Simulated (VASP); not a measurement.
# Core-hole spectrum of TiS

Aim: an X-ray absorption edge of TiS by the supercell core-hole method. The cell has space group P-6m2, a computed entry that need not be the common form of this compound. The start is a computed cell from the Materials Project.

Main program and level: VASP 6.6.1; LDA, no spin polarisation; plane waves and PAW (Ti_sv, Ti_sv, S), in the first sound run; inputs show where later runs differ.

## Step 1: Starting point

It takes space group P-6m2 (No. 187, hexagonal). Conventional cell: a = 3.267 Å, b = 3.267 Å, c = 3.217 Å, α = 90.00°, β = 90.00°, γ = 120.00°. Ti has 6 S at 2.48 Å nearest. Nearest to S lie 6 Ti at 2.48 Å. Farther neighbours and most contacts between anions are not listed.

Structure file:

```cif
data_structure
_symmetry_space_group_name_H-M 'P-6m2'
_symmetry_Int_Tables_number 187
_cell_length_a 3.2672
_cell_length_b 3.2672
_cell_length_c 3.2171
_cell_angle_alpha 90.000
_cell_angle_beta 90.000
_cell_angle_gamma 120.000
_cell_volume 29.74
loop_
_atom_site_label
_atom_site_type_symbol
_atom_site_symmetry_multiplicity
_atom_site_Wyckoff_symbol
_atom_site_fract_x
_atom_site_fract_y
_atom_site_fract_z
_atom_site_occupancy
Ti1 Ti 1 e 0.66667 0.33333 0.00000 1
S1 S 1 b 0.00000 0.00000 0.50000 1
```

## Step 2: Supercell without a hole

The cell without a hole gives, with ICORELEVEL = 1, the Kohn-Sham core levels of the initial state. It is a supercell, which puts a hole 5.7 Å from its nearest image.

The input, INCAR:

```
SYSTEM = TiS
PREC = Accurate
ENCUT = 400
EDIFF = 1E-05
NELM = 100
ISMEAR = 0
SIGMA = 0.05
LREAL = .FALSE.
ALGO = Normal
GGA = CA
NBANDS = 66
LASPH = .TRUE.
LWAVE = .FALSE.
LCHARG = .FALSE.
KPAR = 4
NCORE = 2
ICORELEVEL = 1
```

The input, POSCAR:

```
TiS
1.0
    4.9007561722      2.8294528953      0.0000000000
    0.0000000001     -5.6589057906      0.0000000000
    0.0000000000      0.0000000000     -6.4341242200
Ti Ti S
1 5 6
Direct
    0.6666666667      0.6666666667      0.5000000000
    0.6666666667      0.6666666667      0.0000000000
    0.3333333334      0.0000000000      0.5000000000
    0.3333333334      0.0000000000      0.0000000000
    0.0000000000      0.3333333334      0.5000000000
    0.0000000000      0.3333333334      0.0000000000
    0.3333333333      0.6666666667      0.2500000000
    0.3333333333      0.6666666667      0.7500000000
    0.0000000000      0.0000000000      0.2500000000
    0.0000000000      0.0000000000      0.7500000000
    0.6666666667      0.3333333333      0.2500000000
    0.6666666667      0.3333333333      0.7500000000
```

The input, KPOINTS:

```
Automatic mesh
0
Gamma
4 4 3
0 0 0
```

Potentials, in the order of the species: Ti_sv, Ti_sv and S (PBE family, release 64).

Run with:

```
> mpirun -np 8 vasp_std
```

What it wrote:

```text
[banner, memory and clock lines left out]
running    8 mpi-ranks, on    1 nodes
 distrk:  each k-point on    2 cores,    4 groups
 distr:  one band on    2 cores,    1 groups

 POSCAR found type information on POSCAR TiTiS
 POSCAR found :  3 types and      12 ions
|                                                                             |
|               ----> ADVICE to this user running VASP <----                  |
|                                                                             |
|     You enforced a specific xc type in the INCAR file but a different       |
|     [... a line on the potential file left out ...]
|     I HOPE YOU KNOW WHAT YOU ARE DOING!                                     |
|                                                                             |

 LDA part: xc-table for (Slater(with rela. corr.)+CA(PZ))
 , standard interpolation
 POSCAR, INCAR and KPOINTS ok, starting setup
 FFT: planning ... GRIDC
 FFT: planning ... GRID_SOFT
 FFT: planning ... GRID
 WAVECAR not read
 entering main loop
       N       E                     dE             d eps       ncg     rms          rms(c)
DAV:   1     0.137614512219E+04    0.13761E+04   -0.43917E+04  1056   0.160E+03
DAV:   2     0.122889910704E+03   -0.12533E+04   -0.12167E+04  1056   0.529E+02
DAV:   3    -0.874750390938E+02   -0.21036E+03   -0.20493E+03  1506   0.190E+02
DAV:   4    -0.109424907312E+03   -0.21950E+02   -0.21787E+02  1536   0.576E+01
DAV:   5    -0.110887046369E+03   -0.14621E+01   -0.14597E+01  1656   0.131E+01    0.309E+01
DAV:   6    -0.998117087646E+02    0.11075E+02   -0.79894E+01  1420   0.469E+01    0.105E+01
DAV:   7    -0.997620236922E+02    0.49685E-01   -0.66452E+00  1472   0.118E+01    0.642E+00
DAV:   8    -0.997185543521E+02    0.43469E-01   -0.38883E-01  1402   0.275E+00    0.953E-01
DAV:   9    -0.997336097997E+02   -0.15055E-01   -0.14689E-01  1544   0.284E+00    0.108E+00
DAV:  10    -0.997206625623E+02    0.12947E-01   -0.72809E-02  1500   0.159E+00    0.490E-01
DAV:  11    -0.997222279514E+02   -0.15654E-02   -0.84069E-03  1488   0.652E-01    0.153E-01
DAV:  12    -0.997221292237E+02    0.98728E-04   -0.32066E-03  1512   0.517E-01    0.901E-02
DAV:  13    -0.997220761826E+02    0.53041E-04   -0.74691E-04  1568   0.228E-01    0.549E-02
DAV:  14    -0.997220531726E+02    0.23010E-04   -0.22273E-04  1456   0.150E-01    0.310E-02
DAV:  15    -0.997220533200E+02   -0.14739E-06   -0.64611E-05  1232   0.609E-02
   1 F= -.99722053E+02 E0= -.99720516E+02  d E =-.307407E-02
```

Wall time 28 s (8 MPI ranks of Intel Xeon Platinum 8175M at 2.50GHz (Skylake/Cascade Lake), shared host); peak memory 1.4 GiB; 2.9 min of CPU time.

Lines that name or quote the potential files are left out of all logs, and their timing lines are given in words.

OUTCAR, selected parts (step 2):

```text
ion  position               nearest neighbor table
   1  0.667  0.667  0.500-   9 2.48  10 2.48   7 2.48   8 2.48  11 2.48  12 2.48
   2  0.667  0.667  0.000-   9 2.48  10 2.48   7 2.48   8 2.48  11 2.48  12 2.48
   3  0.333  0.000  0.500-   7 2.48   8 2.48  11 2.48  12 2.48   9 2.48  10 2.48
   4  0.333  0.000  0.000-   7 2.48   8 2.48  11 2.48  12 2.48   9 2.48  10 2.48
   5  0.000  0.333  0.500-  11 2.48  12 2.48   7 2.48   8 2.48   9 2.48  10 2.48
   6  0.000  0.333  0.000-  11 2.48  12 2.48   7 2.48   8 2.48   9 2.48  10 2.48
   7  0.333  0.667  0.250-   3 2.48   4 2.48   5 2.48   6 2.48   1 2.48   2 2.48
   8  0.333  0.667  0.750-   3 2.48   4 2.48   5 2.48   6 2.48   1 2.48   2 2.48
   9  0.000  0.000  0.250-   1 2.48   2 2.48   3 2.48   4 2.48   5 2.48   6 2.48
  10  0.000  0.000  0.750-   1 2.48   2 2.48   3 2.48   4 2.48   5 2.48   6 2.48
  11  0.667  0.333  0.250-   5 2.48   6 2.48   3 2.48   4 2.48   1 2.48   2 2.48
  12  0.667  0.333  0.750-   5 2.48   6 2.48   3 2.48   4 2.48   1 2.48   2 2.48

  LATTYP: Found a hexagonal cell.
 ALAT       =     5.6589057905
 C/A-ratio  =     1.1369908703

 Subroutine GETGRP returns: Found 12 space group operations
 (whereof  4 operations were pure point group operations)

The static configuration has the point symmetry C_2v.
 The point group associated with its full space group is D_3h.

 Found      8 irreducible k-points:

   k-points           NKPTS =      8   k-points in BZ     NKDIM =      8   number of bands    NBANDS=     66

   dimension x,y,z NGX =    40 NGY =   40 NGZ =   42
   dimension x,y,z NGXF=    80 NGYF=   80 NGZF=   84

   ENCUT  =  400.0 eV  29.40 Ry    5.42 a.u.   9.23  9.23 10.49*2*pi/ulx,y,z

   NELECT =     108.0000    total number of electrons

 k-points in reciprocal lattice and weights: Automatic mesh
   0.00000000  0.00000000  0.00000000       0.021
   0.25000000  0.00000000  0.00000000       0.125
   0.50000000  0.00000000  0.00000000       0.062
   0.25000000  0.25000000  0.00000000       0.125
   0.00000000  0.00000000  0.33333333       0.042
   0.25000000  0.00000000  0.33333333       0.250
   0.50000000  0.00000000  0.33333333       0.125
   0.25000000  0.25000000  0.33333333       0.250

 the core state eigenenergies are
   1-  1s  -4853.9350  2s   -522.2468  2p   -429.5645
   2-  1s  -4853.9354  2s   -522.2470  2p   -429.5648
   3-  1s  -4853.9351  2s   -522.2468  2p   -429.5646
   4-  1s  -4853.9350  2s   -522.2469  2p   -429.5646
   5-  1s  -4853.9351  2s   -522.2468  2p   -429.5646
   6-  1s  -4853.9350  2s   -522.2469  2p   -429.5646
   7-  1s  -2390.7351  2s   -196.9216  2p   -141.6811
   8-  1s  -2390.7351  2s   -196.9216  2p   -141.6811
   9-  1s  -2390.7351  2s   -196.9216  2p   -141.6811
  10-  1s  -2390.7351  2s   -196.9216  2p   -141.6811
  11-  1s  -2390.7351  2s   -196.9216  2p   -141.6811
  12-  1s  -2390.7351  2s   -196.9216  2p   -141.6811

 E-fermi :   9.5276

 k-point     1 :       0.0000    0.0000    0.0000
  band No.  band energies     occupation
    ...
     49       7.4273      2.00000
     50       9.4323      1.99302
     51       9.4323      1.99302
     52       9.4890      1.72599
     53       9.4890      1.72598
     54       9.5699      0.23169
     55       9.5699      0.23169
     56      10.1279      0.00000
     57      10.1279      0.00000
     58      10.6663      0.00000
    ...

 k-point     2 :       0.2500    0.0000    0.0000
  band No.  band energies     occupation
    ...
     50       8.9675      2.00000
     51       9.0184      2.00000
     52       9.1471      2.00000
     53       9.1471      2.00000
     54       9.3228      2.00000
     55       9.7937      0.00000
     56       9.8447      0.00000
     57       9.8941      0.00000
     58      10.4617      0.00000
     59      10.7029      0.00000
    ...

 k-point     3 :       0.5000    0.0000    0.0000
  band No.  band energies     occupation
    ...
     50       8.3910      2.00000
     51       8.3911      2.00000
     52       8.7580      2.00000
     53       8.7580      2.00000
     54       8.9765      2.00000
     55      10.3448      0.00000
     56      10.3511      0.00000
     57      10.3511      0.00000
     58      10.6333      0.00000
     59      10.6334      0.00000
    ...

  Total       -8.9561579     -8.9561579    -10.9935849      0.0000000     -0.0000000      0.0000000
  in kB      -80.4168994    -80.4168994    -98.7108554      0.0000000     -0.0000000      0.0000000
  external PRESSURE =     -86.5148847 kB  Pullay stress =       0.0000000 kB

  energy-cutoff  :      400.00
  volume of cell :      178.44
      direct lattice vectors                 reciprocal lattice vectors
     4.900756172  2.829452895  0.000000000     0.204050143  0.000000000  0.000000000
     0.000000000 -5.658905791  0.000000000     0.102025072 -0.176712608  0.000000000
     0.000000000  0.000000000 -6.434124220     0.000000000  0.000000000 -0.155421308

 POSITION                                       TOTAL-FORCE (eV/Angst)
 -----------------------------------------------------------------------------------
      3.26717     -1.88630     -3.21706        -0.000000      0.000000     -0.000000
      3.26717     -1.88630      0.00000        -0.000000     -0.000000     -0.000000
      1.63359      0.94315     -3.21706        -0.000000      0.000000     -0.000000
      1.63359      0.94315      0.00000        -0.000000     -0.000000     -0.000000
      0.00000     -1.88630     -3.21706        -0.000000     -0.000000     -0.000000
      0.00000     -1.88630      0.00000        -0.000000      0.000000     -0.000000
      1.63359     -2.82945     -1.60853         0.000103      0.000059      0.000134
      1.63359     -2.82945     -4.82559         0.000103      0.000059     -0.000134
      0.00000      0.00000     -1.60853        -0.000103      0.000059      0.000134
      0.00000      0.00000     -4.82559        -0.000103      0.000059     -0.000134
      3.26717      0.00000     -1.60853         0.000000     -0.000118      0.000134
      3.26717      0.00000     -4.82559         0.000000     -0.000118     -0.000134
 -----------------------------------------------------------------------------------
    total drift:                                0.000001     -0.000000      0.000001

  FREE ENERGIE OF THE ION-ELECTRON SYSTEM (eV)
  ---------------------------------------------------
  free  energy   TOTEN  =       -99.7220533200 eV

  energy  without entropy=      -99.7189792465  energy(sigma->0) =      -99.72051628

[... 3 further parts left out ...]
```

This run has no spin polarisation, although Ti can carry a moment. The k-mesh is coarse for a metal. These are scalar-relativistic Kohn-Sham levels of the ground state, with no core hole, so they are not binding energies. The PAW data sets were made with PBE, though LDA sets exist; this is a small mismatch.

Numbers from this step:

| Property | Result |
| --- | --- |
| free energy (TOTEN) | -99.7221 eV |
| energy at zero smearing | -99.7205 eV |
| Fermi energy | 9.528 eV |
| pressure | -8.651 GPa |

The two shallowest core shells; atoms whose shallowest level rounds to another's at 0.01 eV are left out. Core levels, by row:

| atom | shell | level below the Fermi level (eV) |
| --- | --- | --- |
| Ti1 | 2s | 531.8 |
| Ti1 | 2p | 439.1 |
| S7 | 2s | 206.4 |
| S7 | 2p | 151.2 |

[end of part 1 of 2]

[Lines on the potential files, build, host, timing and source positions are cut from VASP's logs without a mark.]

[Logs are printed without paths, hosts, clocks, repeated set-up lines and the standing remarks that a program may print on its own settings, such as how far it seeks lower states.]

[Hosts, paths, dates, database ids (printed as entryN), source tags and the programs' standing remarks are cut or masked in the printed files.]
